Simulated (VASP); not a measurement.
# GaSb: surface energy

GaSb, slab, 16 atoms in the cell. PBEsol; PAW potentials Sb, Ga_d (PBE set).

Crystal: GaSb, F-43m; Vacuum (Å): 12; k-point spacing in the plane (1/Å): 0.35; Face: (1 1 0); Atomic planes: 8; Free planes on each face: all; Starting cell: bulk cell relaxed first with the same functional.

## Input

INCAR.step1:
```
SYSTEM = GaSb
  PREC = Accurate
  ENCUT = 430
  EDIFF = 1E-7
  ISMEAR = 0
  SIGMA = 0.05
  LREAL = .False.
  LASPH = .True.
  ALGO = Normal
  NELM = 120
  LWAVE = .False.
  LCHARG = .False.
  GGA = PS
  KPAR = 8
```

INCAR.step2, as INCAR.step1 but for:
```
- KPAR = 8
```

INCAR.step3, as INCAR.step2 but for:
```
+ LVHAR = .True.
+ LVACPOTAV = .True.
+ LDIPOL = .True.
+ IDIPOL = 3
+ DIPOL = 0.5 0.5 0.5
+ IBRION = 2
+ NSW = 80
+ EDIFFG = -0.005
+ ISIF = 2
```

KPOINTS.step1:
```
Automatic mesh
0
Gamma
  5 3 25
  0 0 0
```

KPOINTS.step2:
```
Automatic mesh
0
Gamma
  5 3 1
  0 0 0
```

POSCAR.step1:
```
GaSb
1.0
    4.3210444972      0.0000000000      0.0000000000
    0.0000000000      6.1108797315      0.0000000000
    2.1605222485      3.0554398658      2.1605222485
Sb Ga
1 1
Direct
    0.5000000000      0.7500000000      0.0000000000
    0.0000000000      0.0000000000      0.0000000000
```

POSCAR.step2:
```
GaSb
1.0
    4.3210444972      0.0000000000      0.0000000000
    0.0000000000      6.1108797315      0.0000000000
    0.0000000000      0.0000000000     27.1236557380
Sb Ga
8 8
Direct
    0.7500000000      0.0000000000      0.2212091194
    0.2500000000      0.5000000000      0.3008636567
    0.7500000000      0.0000000000      0.3805181940
    0.2500000000      0.5000000000      0.4601727314
    0.7499999999      0.0000000000      0.5398272686
    0.2499999999      0.5000000000      0.6194818060
    0.7499999999      0.0000000000      0.6991363433
    0.2499999999      0.5000000000      0.7787908806
    0.2500000000      0.2500000000      0.2212091194
    0.7500000000      0.7500000000      0.3008636567
    0.2500000000      0.2500000000      0.3805181940
    0.7500000000      0.7500000000      0.4601727314
    0.2499999999      0.2500000000      0.5398272686
    0.7499999999      0.7500000000      0.6194818060
    0.2499999999      0.2500000000      0.6991363433
    0.7499999999      0.7500000000      0.7787908806
```

Commands (each step's output is kept before the next begins):
```
cat potpaw_PBE.64/Sb/POTCAR potpaw_PBE.64/Ga_d/POTCAR > POTCAR
cp INCAR.step1 INCAR
cp KPOINTS.step1 KPOINTS
cp POSCAR.step1 POSCAR
mpirun -np 8 vasp_std > vasp.out
rm WAVECAR CHG
cp INCAR.step2 INCAR
cp KPOINTS.step2 KPOINTS
cp POSCAR.step2 POSCAR
mpirun -np 8 vasp_std > vasp.out
rm WAVECAR CHG
cp INCAR.step3 INCAR
mpirun -np 8 vasp_std > vasp.out
```

## Result

- Surface energy (J/m²): 0.57
- Surface energy, atoms not relaxed (J/m²): 0.95

Ionisation potential: 4.45 eV on both faces.

Electron affinity: 3.92 eV on both faces.

Relaxation lowers the surface energy from 0.95 to 0.57 J/m².

Spacings from the top against the bulk: -7.0 %, +1.4 %, +0.1 %.

Limits: The face is cut as in the bulk; no reconstruction is tried.

VASP 6.6.1 took 1975 s on 8 cores (Intel Xeon Platinum 8375C @ 2.90GHz (Ice Lake)), a shared host.
